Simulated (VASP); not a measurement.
# Ba2SrIrO5 (a cell with a defect) in VASP: further runs, part 2 of 2

VASP 6.6.1.

## Step 4: Single point, PBE

Input file INCAR:

```
SYSTEM = Ba2SrIrO5
ALGO = Normal
EDIFF = 1E-6
ENCUT = 520
GGA = PE
ISIF = 2
ISMEAR = 0
LASPH = .True.
LCHARG = .True.
LELF = .True.
LREAL = .False.
LVHAR = .True.
LWAVE = .False.
NBANDS = 44
NELM = 80
PREC = Accurate
SIGMA = 0.1
```

Input file KPOINTS:

```
k-points
0
Gamma
  3 3 3
  0 0 0
```

Input file POSCAR:

```
Ba2SrIrO5
1.0
    5.9749094600      0.0000003700      0.0000002600
    2.9439990600      5.1992703900      0.0000003900
    2.9439990600      1.7162018400      4.9078573600
Ir O Ba Sr
1 5 2 1
Direct
    0.4949676739      0.5078711669      0.4988832180
    0.7215404574      0.7479446706      0.2589259279
    0.2488147798      0.7656885858      0.7034824738
    0.8021726233      0.1984026384      0.4998979257
    0.2490655557      0.2868490671      0.7389643906
    0.2403508610      0.7571415378      0.2910358915
    0.2694885269      0.2317219700      0.2509440983
    0.7710715668      0.7314246524      0.7475945703
    0.0011931352      0.0013395329     -0.0010375201
```

Potentials or basis: VASP PAW PBE potentials, release 64 (Ir, O, Ba_sv, Sr_sv).

Command:

```bash
$ cat potpaw_PBE.64/Ir/POTCAR potpaw_PBE.64/O/POTCAR potpaw_PBE.64/Ba_sv/POTCAR potpaw_PBE.64/Sr_sv/POTCAR > POTCAR
$ mpirun -np 1 vasp_std > vasp.out
```

OUTCAR:

```text
SYSTEM = Ba2SrIrO5
   EDIFF = 1E-6
   ENCUT = 520
   GGA = PE
   ISIF = 2
   ISMEAR = 0
   LASPH = .True.
   LREAL = .False.
   NELM = 80
   PREC = Accurate

 ion  position               nearest neighbor table
   1  0.495  0.508  0.499-   4 1.86   6 1.97   3 1.97   2 1.98   5 1.98   7 3.55   8 3.55   8 3.64
                             7 3.65   8 3.69   7 3.69   7 3.80   8 3.81   9 4.21   9 4.21   9 4.24
   2  0.722  0.748  0.259-   1 1.98   9 2.26   7 2.82   8 2.97   8 3.03   7 3.21
   3  0.249  0.766  0.703-   1 1.97   9 2.26   7 2.77   8 2.84   8 3.16   7 3.26
   4  0.802  0.198  0.500-   1 1.86   8 2.49   7 2.49   9 3.22   9 3.22
   5  0.249  0.287  0.739-   1 1.98   9 2.26   8 2.78   7 2.97   7 3.03   8 3.25
   6  0.240  0.757  0.291-   1 1.97   9 2.26   8 2.79   7 2.81   7 3.18   8 3.24
   7  0.269  0.232  0.251-   4 2.49   3 2.77   6 2.81   2 2.82   5 2.97   5 3.03   6 3.18   2 3.21
                             3 3.26   1 3.55   9 3.59   1 3.65   9 3.65   9 3.67   1 3.69   9 3.78
   8  0.771  0.731  0.748-   4 2.49   5 2.78   6 2.79   3 2.84   2 2.97   2 3.03   3 3.16   6 3.24
                             5 3.25   1 3.55   9 3.58   1 3.64   9 3.65   9 3.68   1 3.69   9 3.78
   9  0.001  0.001  0.999-   6 2.26   3 2.26   2 2.26   5 2.26   4 3.22   4 3.22   8 3.58   7 3.59
                             7 3.65   8 3.65   7 3.67   8 3.68   7 3.78   8 3.78   1 4.21   1 4.21

  LATTYP: Found a trigonal (rhomboedric) cell.
 ALAT       =     5.9749094600
 COS(alpha) =     0.4927270282

  Lattice vectors:

 A1 = (   5.9749094600,   0.0000003700,   0.0000002600)
 A2 = (   2.9439990600,   5.1992703900,   0.0000003900)
 A3 = (   2.9439990600,   1.7162018400,   4.9078573600)

Analysis of symmetry for initial positions (statically):
=====================================================================
 Subroutine PRICEL returns:
 Original cell was already a primitive cell.

 Routine SETGRP: Setting up the symmetry group for a
 trigonal (rhombohedral) supercell.

 Subroutine GETGRP returns: Found  1 space group operations
 (whereof  1 operations were pure point group operations)
 out of a pool of 12 trial point group operations.

The static configuration has the point symmetry C_1 .

Analysis of symmetry for dynamics (positions and initial velocities):
=====================================================================
 Subroutine PRICEL returns:
 Original cell was already a primitive cell.

 Routine SETGRP: Setting up the symmetry group for a
 trigonal (rhombohedral) supercell.

 Subroutine GETGRP returns: Found  1 space group operations
 (whereof  1 operations were pure point group operations)
 out of a pool of 12 trial point group operations.

The dynamic configuration has the point symmetry C_1 .

 Subroutine INISYM returns: Found  1 space group operations
 (whereof  1 operations are pure point group operations),
 and found     1 'primitive' translations

----------------------------------------------------------------------------------------

                                     Primitive cell

  volume of cell :     152.4634

  direct lattice vectors                    reciprocal lattice vectors
     5.974909460  0.000000370  0.000000260     0.167366562 -0.094768484 -0.067256468
     2.943999060  5.199270390  0.000000390    -0.000000009  0.192334689 -0.067256462
[... 71 lines left out ...]
   number of dos      NEDOS =    301   number of ions     NIONS =      9
   total plane-waves  NPLWV = 110592
   dimension x,y,z NGX =    48 NGY =   48 NGZ =   48
   dimension x,y,z NGXF=    96 NGYF=   96 NGZF=   96
   ions per type =               1   5   2   1
   NGX,Y,Z   is equivalent  to a cutoff of  13.36, 13.36, 13.36 a.u.
   NGXF,Y,Z  is equivalent  to a cutoff of  26.71, 26.71, 26.71 a.u.
 SYSTEM =  Ba2SrIrO5
   PREC   = accura    normal or accurate (medium, high low for compatibility)
   ISTART =      0    job   : 0-new  1-cont  2-samecut
   ICHARG =      2    charge: 1-file 2-atom 10-const
   ISPIN  =      1    spin polarized calculation?
   LNONCOLLINEAR =      F non collinear calculations
   LSORBIT =      F    spin-orbit coupling
   LASPH  =      T    aspherical Exc in radial PAW
   ENCUT  =  520.0 eV  38.22 Ry    6.18 a.u.  11.11 11.11 11.11*2*pi/ulx,y,z
   NELM   =     80;   NELMIN=  2; NELMDL= -5     # of ELM steps
   EDIFF  = 0.1E-05   stopping-criterion for ELM
   LREAL  =      F    real-space projection
   EDIFFG = 0.1E-04   stopping-criterion for IOM
   NSW    =      0    number of steps for IOM
   IBRION =     -1    ionic relax: 0-MD 1-quasi-New 2-CG
   NFREE  =      0    steps in history (QN), initial steepest desc. (CG)
   ISIF   =      2    stress and relaxation
   ISYM   =      2    0-nonsym 1-usesym 2-fastsym
   POTIM  = 0.5000    time-step for ionic-motion
   TEBEG  =    0.0;   TEEND  =   0.0 temperature during run
   PSTRESS=    0.0 pullay stress
   NELECT =      69.0000    total number of electrons
   NUPDOWN=      -1.0000    fix difference up-down
   EMIN   =  10.00;   EMAX   =-10.00  energy-range for DOS
   EFERMI =   0.00;   METHOD = LEGACY
   ISMEAR =     0;   SIGMA  =   0.10  broadening in eV -4-tet -1-fermi 0-gaus
   EFERMI_NEDOS =   21; number of points for ismear=-14 and -15
   IALGO  =     38    algorithm
   IMIX   =      4    mixing-type and parameters
     AMIX     =   0.40;   BMIX     =  1.00
     AMIX_MAG =   1.60;   BMIX_MAG =  1.00
  volume/ion in A,a.u.               =      16.94       114.32
  Fermi-wavevector in a.u.,A,eV,Ry     =   1.256906  2.375207 21.494642  1.579812
  Thomas-Fermi vector in A             =   2.390591
   LORBIT       =      0    0 simple, 1 ext, 2 COOP (PROOUT), +10 PAW based schemes
   GGA     = PE    functional components
   LHFCALC =     F    Hartree Fock is set to
   AEXX    =    0.0000 exact exchange contribution
   IVDW    =     0    specifies the selected vdW correction
   LEPSILON=     F    determine dielectric tensor
   LRPA    =     F    only Hartree local field effects (RPA)
 non-spin polarized calculation
 Gauss-broadening in eV      SIGMA  =   0.10
  energy-cutoff  :      520.00
  volume of cell :      152.46
 maximum number of plane-waves:      4112
 NGX is ok and might be reduce to    48
   NGX = 23   NGY = 23   NGZ = 23

 number of electron      69.0000006 magnetization

 Free energy of the ion-electron system (eV)
  ---------------------------------------------------
  ext. energy  EPLUGINS =         0.00000000
  ---------------------------------------------------
  free energy    TOTEN  =       -55.63745817 eV

  energy without entropy =      -55.59465519  energy(sigma->0) =      -55.61605668

 E-fermi :   3.8285     XC(G=0): -10.1697

 val. band max:        3.8200681906   @ k =  -0.3333  -0.0000  -0.3333
 cond. band min:       3.8927611944   @ k =   0.3333   0.3333   0.3333
 fundamental gap:      0.0726930038
 Fermi energy:         3.8284925061

 k-point     1 :       0.0000    0.0000    0.0000
  band No.  band energies     occupation
      1     -30.0393      2.00000
      2     -23.4061      2.00000
      3     -23.2861      2.00000
      4     -15.3944      2.00000
      5     -14.4316      2.00000
      6     -14.4176      2.00000
[... 647 lines left out ...]
     43       8.9380      0.00000
     44       9.1958      0.00000

------------------------ aborting loop because EDIFF is reached ----------------------------------------

  FORCE on cell =-STRESS in cart. coord.  units (eV):
  Direction    XX          YY          ZZ          XY          YZ          ZX
  --------------------------------------------------------------------------------------
  -------------------------------------------------------------------------------------
  Total        7.9880816      8.0510779      3.8140213      0.1597309     -2.9449422     -4.8972310
  in kB       83.9435714     84.6055748     40.0800322      1.6785484    -30.9472259    -51.4630530
  external PRESSURE =      69.5430595 kB  Pullay stress =       0.0000000 kB

 VOLUME and BASIS-vectors are now :
 -----------------------------------------------------------------------------
  energy-cutoff  :      520.00
  volume of cell :      152.46
      direct lattice vectors                 reciprocal lattice vectors
     5.974909460  0.000000370  0.000000260     0.167366562 -0.094768484 -0.067256468
     2.943999060  5.199270390  0.000000390    -0.000000009  0.192334689 -0.067256462
     2.943999060  1.716201840  4.907857360    -0.000000009 -0.000000010  0.203754912

 POSITION                                       TOTAL-FORCE (eV/Angst)
 -----------------------------------------------------------------------------------
      5.92127      3.49674      2.44845        -0.036839      0.051801      0.004386
      7.27537      4.33314      1.27077         0.073894      0.008188     -0.073521
      5.81188      5.18834      3.45259         0.048173      0.083135      0.104238
      6.84870      1.88947      2.45343         0.080699     -0.144545      0.002514
      4.50814      2.75962      3.62673        -0.034729     -0.067618      0.069894
      4.52191      4.43606      1.42836        -0.102422     -0.001973     -0.097578
      3.03114      1.63546      1.23160         0.152156      0.083954     -0.131571
      8.96131      5.08590      3.66909        -0.142868     -0.085622      0.125026
      2.95202      1.72139      4.90277        -0.038064      0.072680     -0.003389
 -----------------------------------------------------------------------------------
    total drift:                                0.000116     -0.000016      0.000197

  FREE ENERGIE OF THE ION-ELECTRON SYSTEM (eV)
  ---------------------------------------------------
  free  energy   TOTEN  =       -55.6374581747 eV

  energy  without entropy=      -55.5946551939  energy(sigma->0) =      -55.61605668
```

It took 2.1 min on 1 thread of Intel Xeon Platinum 8375C at 2.90GHz (Ice Lake), shared host; peak memory 0.38 GiB.

What came out:

```
Free energy            : -55.6375 eV
Pressure               : 7.0 GPa
Largest force          : 0.218 eV/Å
Band gap on the k mesh : none (metal or under the smearing width)
```

Forces in eV/Å, atoms in the order of the input:
```
Ir  -0.037  0.052  0.004
O    0.074  0.008 -0.074
O    0.048  0.083  0.104
O    0.081 -0.145  0.003
O   -0.035 -0.068  0.070
O   -0.102 -0.002 -0.098
Ba   0.152  0.084 -0.132
Ba  -0.143 -0.086  0.125
Sr  -0.038  0.073 -0.003
```

Stress tensor (GPa, compression positive):
```
 8.39  0.17 -5.15
 0.17  8.46 -3.09
-5.15 -3.09  4.01
```

Caveat: the k mesh is coarse (spacing up to 0.43 Å⁻¹), so the values aren't converged; an odd number of electrons without spin polarisation forces a metal; a magnetic or distorted state may lie lower. The run has no spin-orbit coupling, so splittings on Ba, Ir are missing.

## Step 5: Single point, PBE

Input file INCAR:

```
SYSTEM = Ba2SrIrO5
ALGO = Normal
EDIFF = 1E-6
ENCUT = 520
GGA = PE
ISIF = 2
ISMEAR = 0
LASPH = .True.
LCHARG = .False.
LREAL = .False.
LWAVE = .False.
NBANDS = 44
NELM = 100
PREC = Accurate
SIGMA = 0.1
```

KPOINTS is that of step 4.

Input file POSCAR:

```
Ba2SrIrO5
1.0
    5.9749094600      0.0000003700      0.0000002600
    2.9439990600      5.1992703900      0.0000003900
    2.9439990600      1.7162018400      4.9078573600
Ir O Ba Sr
1 5 2 1
Direct
    0.5005287391      0.5037330153      0.4898617660
    0.7223131405      0.7476404710      0.2417995132
    0.2840699572      0.7224144494      0.7402211144
    0.7816242740      0.2251280580      0.3532300517
    0.2700796254      0.2686175734      0.7178068894
    0.2163814276      0.7773999178      0.3316536161
    0.2592985876      0.2388840269      0.2519559451
    0.7581351306      0.7492074708      0.7450274616
    0.0073438081     -0.0035846595      0.0066452623
```

Command:

```bash
$ cat potpaw_PBE.64/Ir/POTCAR potpaw_PBE.64/O/POTCAR potpaw_PBE.64/Ba_sv/POTCAR potpaw_PBE.64/Sr_sv/POTCAR > POTCAR
$ mpirun -np 1 vasp_std > vasp.out
```

It took 1.9 min on 1 thread of Intel Xeon Platinum 8375C at 2.90GHz (Ice Lake), shared host; peak memory 0.37 GiB.

Results (log left out):

```yaml
Free_energy: -55.8965 eV
Pressure: 6.4 GPa
Largest_force: 0.277 eV/Å
Band_gap_on_the_k_mesh: none (metal or under the smearing width)
```

Forces on the atoms (eV/Å):
```
Ir   0.142 -0.041  0.122
O    0.050  0.018 -0.048
O    0.039  0.044  0.088
O   -0.089 -0.153 -0.213
O   -0.030 -0.050  0.044
O   -0.140  0.059 -0.105
Ba   0.094  0.097 -0.030
Ba  -0.067 -0.014  0.118
Sr   0.000  0.040  0.023
```

Stress tensor (GPa, compression positive):
```
 6.54  1.29 -5.22
 1.29  8.21 -0.24
-5.22 -0.24  4.39
```

Levels at points of the mesh, in eV from the Fermi level:
| k point | band 30 | band 31 | band 32 | band 33 | band 34 | band 35 | band 36 | band 37 | band 38 | band 39 |
| --- | --- | --- | --- | --- | --- | --- | --- | --- | --- | --- |
| (0.00, 0.00, 0.00) | -1.99 | -1.80 | -1.59 | -0.56 | -0.31 | -0.14 | 0.58 | 2.27 | 2.82 | 3.14 |

Caveat: the k mesh is coarse (spacing up to 0.43 Å⁻¹), so the values aren't converged; an odd number of electrons without spin polarisation forces a metal; a magnetic or distorted state may lie lower. The run has no spin-orbit coupling, so splittings on Ba, Ir are missing.

## Step 6: Single point, PBE

Input file INCAR:

```
PREC = Accurate ; ENCUT = 520
EDIFF = 1E-6 ; ISMEAR = 0
SIGMA = 0.1 ; LREAL = F
LASPH = T ; NELM = 60
ALGO = Normal ; ISIF = 2
LWAVE = F ; LCHARG = F
GGA = PE ; NBANDS = 44
```

Input file KPOINTS:

```
Automatic mesh
0
Gamma
  3 3 3
```

Input file POSCAR:

```
Ba2SrIrO5
1.0
    5.9749094600      0.0000003700      0.0000002600
    2.9439990600      5.1992703900      0.0000003900
    2.9439990600      1.7162018400      4.9078573600
Ir O Ba Sr
1 5 2 1
Direct
    0.4970343601      0.5083535668      0.4642811527
    0.7116305584      0.7625264558      0.2203589954
    0.3438800658      0.6500054686      0.7710023702
    0.7305241462      0.2911359229      0.2397872656
    0.2821787218      0.2563155599      0.6891357223
    0.1753723772      0.8164432611      0.3816990794
    0.2746065361      0.2426064701      0.2408739185
    0.7497847991      0.7355880244      0.7563403428
    0.0358721829     -0.0324785493      0.0042336201
```

Potentials or basis: VASP PAW PBE potentials, release 64 (Ir, O, Ba_sv, Sr_sv).

Command:

```bash
$ cat potpaw_PBE.64/Ir/POTCAR potpaw_PBE.64/O/POTCAR potpaw_PBE.64/Ba_sv/POTCAR potpaw_PBE.64/Sr_sv/POTCAR > POTCAR
$ mpirun -np 1 vasp_std > vasp.out
```

Run time: 1.9 min. Hardware: 1 thread of Intel Xeon Platinum 8375C at 2.90GHz (Ice Lake), shared host; peak memory 0.38 GiB.

The run converged. Its results:

```
Free energy            : -55.9536 eV
Pressure               : 7.5 GPa
Largest force          : 0.282 eV/Å
Band gap on the k mesh : none (metal or under the smearing width)
```

Forces in eV/Å, atoms in the order of the input:
```
Ir   0.108  0.071  0.156
O    0.062  0.027 -0.017
O   -0.042  0.046 -0.006
O    0.032 -0.245 -0.135
O   -0.034 -0.018  0.066
O   -0.072 -0.019 -0.116
Ba  -0.005  0.098 -0.003
Ba  -0.055  0.039  0.049
Sr   0.006  0.001  0.006
```

Stress tensor (GPa, compression positive):
```
 7.16  2.31 -5.65
 2.31  9.16  0.56
-5.65  0.56  6.20
```

Levels at points of the mesh, in eV from the Fermi level:
```csv
k point,band 31,band 32,band 33,band 34,band 35,band 36,band 37,band 38
"(0.00, 0.00, 0.00)",-2.18,-1.79,-0.43,-0.19,-0.15,0.27,2.20,3.18
```

Caveat: the k mesh is coarse (spacing up to 0.43 Å⁻¹), so the values aren't converged; an odd number of electrons without spin polarisation forces a metal; a magnetic or distorted state may lie lower. The run has no spin-orbit coupling, so splittings on Ba, Ir are missing.
